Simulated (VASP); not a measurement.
# Cu2P2O7 with r2SCAN: from relaxation to properties, part 4 of 9

Aim: relax Cu2P2O7, then compute properties on the relaxed cell. The start is a cell from a database of measured crystal structures.

VASP 6.6.1; r2SCAN, no spin polarisation; plane waves and PAW (Cu, P, O).

Still holding for the runs below: This run has no spin polarisation, although Cu can carry a moment. Oxides and halides of Cu are often magnetic insulators, and a metal at this level, without U or exact exchange, may be an artefact.

So far. Step 2 (Full relaxation (r2SCAN)): It ends with a largest force of 0.009 eV/Å and a pressure of 0.05 GPa. The volume lies +1.2 % from that of the database's start. Step 3 (Second relaxation): It ends with a largest force of 0.008 eV/Å and a pressure of 0.09 GPa. The volume moved by under 0.01 %: the run met its threshold at the first step.

**4. Density, ELF and potential (r2SCAN)**

The relaxed cell gets a fresh self-consistent run, on a basis set for its own volume, to fix the density and to check the remaining stress.

Contents of INCAR:

```
SYSTEM = Cu2P2O7
PREC = Accurate
ENCUT = 520
EDIFF = 1E-06
NELM = 100
ISMEAR = 0
SIGMA = 0.05
LREAL = Auto
ALGO = Normal
METAGGA = R2SCAN
LASPH = .TRUE.
NBANDS = 96
LORBIT = 11
LWAVE = .FALSE.
LCHARG = .TRUE.
ISIF = 2
LELF = .TRUE.
LVHAR = .TRUE.
```

Contents of POSCAR:

```
Cu2P2O7
1.0
    3.4913944820     -4.0813054081     -0.0141363625
    3.4913944820      4.0813054081     -0.0141363625
   -3.1517220179      0.0000000000      8.5833480399
Cu P O
4 4 14
Direct
    0.6712906141      0.2917283905      0.5063433623
    0.7082716095      0.3287093859      0.9936566377
    0.3287093859      0.7082716095      0.4936566377
    0.2917283905      0.6712906141      0.0063433623
    0.1880462677      0.2037321383      0.2063922874
    0.7962678617      0.8119537323      0.2936077126
    0.8119537323      0.7962678617      0.7936077126
    0.2037321383      0.1880462677      0.7063922874
    0.9562208142      0.0437791858      0.2500000000
    0.0437791858      0.9562208142      0.7500000000
    0.3755296091      0.3759302202      0.3643866318
    0.6240697798      0.6244703909      0.1356133682
    0.6244703909      0.6240697798      0.6356133682
    0.3759302202      0.3755296091      0.8643866318
    0.0644153125      0.3759803735      0.1141831193
    0.6240196265      0.9355846875      0.3858168807
    0.9355846875      0.6240196265      0.8858168807
    0.3759803735      0.0644153125      0.6141831193
    0.3272913489      0.0266013310      0.1190189529
    0.9733986690      0.6727086511      0.3809810471
    0.6727086511      0.9733986690      0.8809810471
    0.0266013310      0.3272913489      0.6190189529
```

Contents of KPOINTS:

```
Automatic mesh
0
Gamma
5 5 3
0 0 0
```

PAW data sets: Cu, P and O (PBE family, release 64).

Launch:

```console
$ mpirun -np 8 vasp_std
```

The program printed:

```text
[banner, memory and clock lines left out]
running    8 mpi-ranks, on    1 nodes
 distrk:  each k-point on    8 cores,    1 groups
 distr:  one band on    1 cores,    8 groups

 POSCAR found type information on POSCAR CuP O
 POSCAR found :  3 types and      22 ions
 [... a notice as in an earlier step ...]

 [... a notice as in an earlier step ...]

 LDA part: xc-table for (None), standard interpolation
 POSCAR, INCAR and KPOINTS ok, starting setup
 FFT: planning ... GRIDC
 FFT: planning ... GRID_SOFT
 FFT: planning ... GRID
 WAVECAR not read
 entering main loop
       N       E                     dE             d eps       ncg     rms          rms(c)
DAV:   1     0.213138428906E+04    0.21314E+04   -0.66581E+04  4656   0.191E+03
DAV:   2     0.177520898990E+03   -0.19539E+04   -0.17640E+04  5048   0.557E+02
DAV:   3    -0.229549397971E+03   -0.40707E+03   -0.39000E+03  5376   0.260E+02
DAV:   4    -0.267384785674E+03   -0.37835E+02   -0.37027E+02  7224   0.855E+01
DAV:   5    -0.268453109670E+03   -0.10683E+01   -0.10602E+01  7496   0.171E+01    0.521E+01
DAV:   6    -0.205586084360E+03    0.62867E+02   -0.15109E+02  7600   0.111E+02    0.307E+01
DAV:   7    -0.201311090275E+03    0.42750E+01   -0.42950E+01  6304   0.159E+02    0.146E+01
DAV:   8    -0.201452704800E+03   -0.14161E+00   -0.80126E+00  8200   0.238E+01    0.362E+00
DAV:   9    -0.201531574420E+03   -0.78870E-01   -0.10878E+00  7848   0.118E+01    0.173E+00
DAV:  10    -0.201528787740E+03    0.27867E-02   -0.21519E-01  7528   0.741E+00    0.779E-01
DAV:  11    -0.201537530987E+03   -0.87432E-02   -0.34270E-02  7040   0.164E+00    0.358E-01
DAV:  12    -0.201537305107E+03    0.22588E-03   -0.74002E-03  7384   0.683E-01    0.201E-01
DAV:  13    -0.201537477918E+03   -0.17281E-03   -0.59362E-04  6760   0.123E-01    0.594E-02
DAV:  14    -0.201537449599E+03    0.28319E-04   -0.99948E-05  7352   0.816E-02    0.244E-02
DAV:  15    -0.201537441362E+03    0.82369E-05   -0.39553E-05  6088   0.296E-02    0.125E-02
DAV:  16    -0.201537440686E+03    0.67637E-06   -0.67507E-06  5824   0.147E-02
   1 F= -.20153744E+03 E0= -.20152556E+03  d E =-.237643E-01
```

Wall time 3.4 min (8 MPI ranks of Intel Xeon 6975P-C (Granite Rapids), shared host); peak memory 1.6 GiB; 22 min of CPU time.

Parts of OUTCAR (step 4):

```text
 Found     24 irreducible k-points:

   NELECT =     148.0000    total number of electrons

 E-fermi :   3.5460

  Total        0.1561775      0.1697245      0.0655118      0.0000000      0.0000000      0.0382515
  in kB        1.0244494      1.1133110      0.4297260      0.0000000      0.0000000      0.2509114
  external PRESSURE =       0.8558288 kB  Pullay stress =       0.0000000 kB

 POSITION                                       TOTAL-FORCE (eV/Angst)
 -----------------------------------------------------------------------------------
      1.76643     -1.54911      4.33251        -0.004746      0.001642     -0.000481
      0.48878     -1.54911      8.51424         0.004746      0.001642      0.000481
      2.06464      1.54911      4.22257         0.004746     -0.001642      0.000481
      3.34229      1.54911      0.04083        -0.004746     -0.001642     -0.000481
      0.71736      0.06402      1.76600         0.001490     -0.002131      0.002458
      4.68957      0.06402      2.49740        -0.001490     -0.002131     -0.002458
      3.11371     -0.06402      6.78908        -0.001490      0.002131     -0.002458
     -0.85850     -0.06402      6.05767         0.001490      0.002131      0.002458
      2.70346     -3.72395      2.13170        -0.000000      0.006263     -0.000000
      1.12760      3.72395      6.42337        -0.000000     -0.006263     -0.000000
      1.47520      0.00164      3.11703        -0.002824      0.001727     -0.003122
      3.93173      0.00164      1.14637         0.002824      0.001727      0.003122
      2.35587     -0.00164      5.43804         0.002824     -0.001727      0.003122
     -0.10066     -0.00164      7.40871        -0.002824     -0.001727     -0.003122
      1.17772      1.27159      0.97385        -0.000406      0.001493      0.001731
      4.22921      1.27159      3.28955         0.000406      0.001493     -0.001731
      2.65335     -1.27159      7.58123         0.000406     -0.001493     -0.001731
     -0.39814     -1.27159      5.26552        -0.000406     -0.001493      0.001731
      0.86046     -1.22721      1.01658        -0.007435      0.001262      0.003697
      4.54646     -1.22721      3.24682         0.007435      0.001262     -0.003697
      2.97060      1.22721      7.53850         0.007435     -0.001262     -0.003697
     -0.71540      1.22721      5.30825        -0.007435     -0.001262      0.003697
 -----------------------------------------------------------------------------------
    total drift:                               -0.000000      0.000000      0.000000

  FREE ENERGIE OF THE ION-ELECTRON SYSTEM (eV)
  ---------------------------------------------------
  free  energy   TOTEN  =      -201.5374406858 eV

  energy  without entropy=     -201.5136763747  energy(sigma->0) =     -201.52555853

[... 17 parts as in an earlier step ...]
```

This step gave:

* SCF cycles: 16

Valence electrons inside each PAW sphere by angular momentum. Sphere charges, by row:

| atom | s (e) | p (e) | d (e) | tot (e) |
| --- | --- | --- | --- | --- |
| Cu1 | 0.313 | 0.359 | 9.131 | 9.804 |
| Cu2 | 0.313 | 0.359 | 9.131 | 9.804 |
| Cu3 | 0.313 | 0.359 | 9.131 | 9.804 |
| Cu4 | 0.313 | 0.359 | 9.131 | 9.804 |
| P5 | 0.896 | 1.503 | 0 | 2.399 |
| P6 | 0.896 | 1.503 | 0 | 2.399 |
| P7 | 0.896 | 1.503 | 0 | 2.399 |
| P8 | 0.896 | 1.503 | 0 | 2.399 |
| O9 | 1.555 | 3.761 | 0 | 5.316 |
| O10 | 1.555 | 3.761 | 0 | 5.316 |
| O11 | 1.574 | 3.595 | 0 | 5.169 |
| O12 | 1.574 | 3.595 | 0 | 5.169 |
| O13 | 1.574 | 3.595 | 0 | 5.169 |
| O14 | 1.574 | 3.595 | 0 | 5.169 |
| O15 | 1.573 | 3.617 | 0 | 5.19 |
| O16 | 1.573 | 3.617 | 0 | 5.19 |
| O17 | 1.573 | 3.617 | 0 | 5.19 |
| O18 | 1.573 | 3.617 | 0 | 5.19 |
| O19 | 1.571 | 3.624 | 0 | 5.195 |
| O20 | 1.571 | 3.624 | 0 | 5.195 |
| O21 | 1.571 | 3.624 | 0 | 5.195 |
| O22 | 1.571 | 3.624 | 0 | 5.195 |

Electrostatic potential energy in the ac plane of the conventional cell at fractional y = 0.000, with atoms of P and O within 0.2 Å of it. With pseudopotentials it is smooth inside the atoms' cores, unlike the true potential.

Ten even steps from '_' (-86 eV) to '@' (6 eV), each cell a mean:
```
@@@@@@@@@@@@@@@@@@@@@@@@@@@@@@@@@@@@@@
@@@@@@@@@@@@%%**##@@@@@@@@@@@@@@@@@@@@
@@@@@@@@@@@@++--==@@@@@@@@@@%%##**%%@@
@@@@@@@@@@##----**@@@@@@@@%%++..::++%%
##%%%%%%####++**@@@@@@@@@@**..____++##
--**##--..==##@@@@@@@@@@%%++____::**++
++##--____::##@@@@@@@@@@%%**====##%%++
%%##::____++%%@@@@@@@@**--++%%%%@@@@%%
@@##++--++%%@@@@@@@@##----**@@@@@@@@@@
@@%%%%%%@@@@@@@@@@@@##==++%%@@@@@@@@@@
@@@@@@@@@@@@@@@@@@@@@@%%@@@@@@@@@@@@@@
@@@@@@@@@@@@@@@@@@@@@@@@@@@@@@@@@@@@@@
@@@@@@@@@@@@@@@@@@@@@@@@@@@@@@@@@@@@@@
@@@@@@@@@@@@%%**##@@@@@@@@@@@@@@@@@@@@
@@@@@@@@@@@@++--==@@@@@@@@@@%%##**%%@@
@@@@@@@@@@##----**@@@@@@@@%%++..::++%%
##%%%%%%####++**@@@@@@@@@@**..____++##
--**##--..==##@@@@@@@@@@%%++____::**++
++##--____::##@@@@@@@@@@%%**====##%%++
%%##::____++%%@@@@@@@@**--++%%%%@@@@%%
@@##++--++%%@@@@@@@@##----**@@@@@@@@@@
@@%%%%%%@@@@@@@@@@@@##==++%%@@@@@@@@@@
@@@@@@@@@@@@@@@@@@@@@@%%@@@@@@@@@@@@@@
@@@@@@@@@@@@@@@@@@@@@@@@@@@@@@@@@@@@@@
```
Columns run along a (7.0 Å; values clipped at the 3rd and 97th percentile), rows up along c (9.1 Å), edges of the conventional cell, whose origin can differ from the input's. Atoms in or near the plane, at fractional coordinates: P at (0.20, 0.21), P at (0.80, 0.29), P at (0.80, 0.79), P at (0.20, 0.71), O at (0.38, 0.36), O at (0.62, 0.14), O at (0.62, 0.64), O at (0.38, 0.86).

Valence density in the ac plane of the conventional cell at fractional y = 0.000, with atoms of P and O within 0.2 Å of it. It is the smooth field of the valence electrons, not physical close to the nuclei.

Ten even steps from '_' (-0.2 e/Å³) to '@' (6.9 e/Å³), each cell a mean:
```
______________________________________
____________..----..__________________
__________..++@@**..__________________
__________::##@@==..__________________
--::..__..::==--..________________..::
**--............__________..____..::==
==::..________________..::::......::==
....________________..==**==..____....
______..____________--@@@@==..________
____________________--**++..__________
____________________......____________
______________________________________
______________________________________
____________..----..__________________
__________..++@@**..__________________
__________::##@@==..__________________
--::..__..::==--..________________..::
**--............__________..____..::==
==::..________________..::::......::==
....________________..==**==..____....
______..____________--@@@@==..________
____________________--**++..__________
____________________......____________
______________________________________
```
Columns run along a (7.0 Å), rows up along c (9.1 Å), edges of the conventional cell, whose origin can differ from the input's. Atoms in or near the plane, at fractional coordinates: P at (0.20, 0.21), P at (0.80, 0.29), P at (0.80, 0.79), P at (0.20, 0.71), O at (0.38, 0.36), O at (0.62, 0.14), O at (0.62, 0.64), O at (0.38, 0.86).

ELF in the ac plane of the conventional cell at fractional y = 0.000, with atoms of P and O within 0.2 Å of it. It is the smooth field of the valence electrons, not physical close to the nuclei.

Ten even steps from '_' (0.01) to '@' (0.84), each cell a mean:
```
__________..==**++::__________________
________..**@@@@@@##--______....::::..
::--..__--%%@@##@@@@==____..::--==--::
####==..++@@##**@@%%--__..::--------++
@@@@##--**@@@@@@%%++____::--::..--##@@
%%@@%%==++%%%%##==..__--++**++::++@@@@
@@@@**::::====::__..++%%@@@@%%==**@@@@
%%**--::::::::____==@@@@%%@@%%--==%%@@
----------::..__..##@@##**@@##....++++
..::----::..____..##@@%%@@@@++____....
__......__________==##%%%%++..________
____________________::--::..__________
__________..==**++::__________________
________..**@@@@@@##--______....::::..
::--..__--%%@@##@@@@==____..::--==--::
####==..++@@##**@@%%--__..::--------++
@@@@##--**@@@@@@%%++____::--::..--##@@
%%@@%%==++%%%%##==..__--++**++::++@@@@
@@@@**::::====::__..++%%@@@@%%==**@@@@
%%**--::::::::____==@@@@%%@@%%--==%%@@
----------::..__..##@@##**@@##....++++
..::----::..____..##@@%%@@@@++____....
__......__________==##%%%%++..________
____________________::--::..__________
```
Columns run along a (7.0 Å), rows up along c (9.1 Å), edges of the conventional cell, whose origin can differ from the input's. Atoms in or near the plane, at fractional coordinates: P at (0.20, 0.21), P at (0.80, 0.29), P at (0.80, 0.79), P at (0.20, 0.71), O at (0.38, 0.36), O at (0.62, 0.14), O at (0.62, 0.64), O at (0.38, 0.86).

In this run the pressure is 0.09 GPa, small enough to go on.

[end of part 4 of 9]

[Lines on the potential files, build, host, timing and source positions are cut from VASP's logs without a mark.]

[Logs are printed without paths, hosts, clocks, repeated set-up lines and the standing remarks that a program may print on its own settings, such as how far it seeks lower states.]

[Hosts, paths, dates, database ids (printed as entryN), source tags and the programs' standing remarks are cut or masked in the printed files.]

[A measured line is paired with the nearest computed mode of its activity, which favours agreement.]

[In band tables of VASP the shares of atoms and orbitals are scaled to a sum of 1 inside the atoms' spheres.]
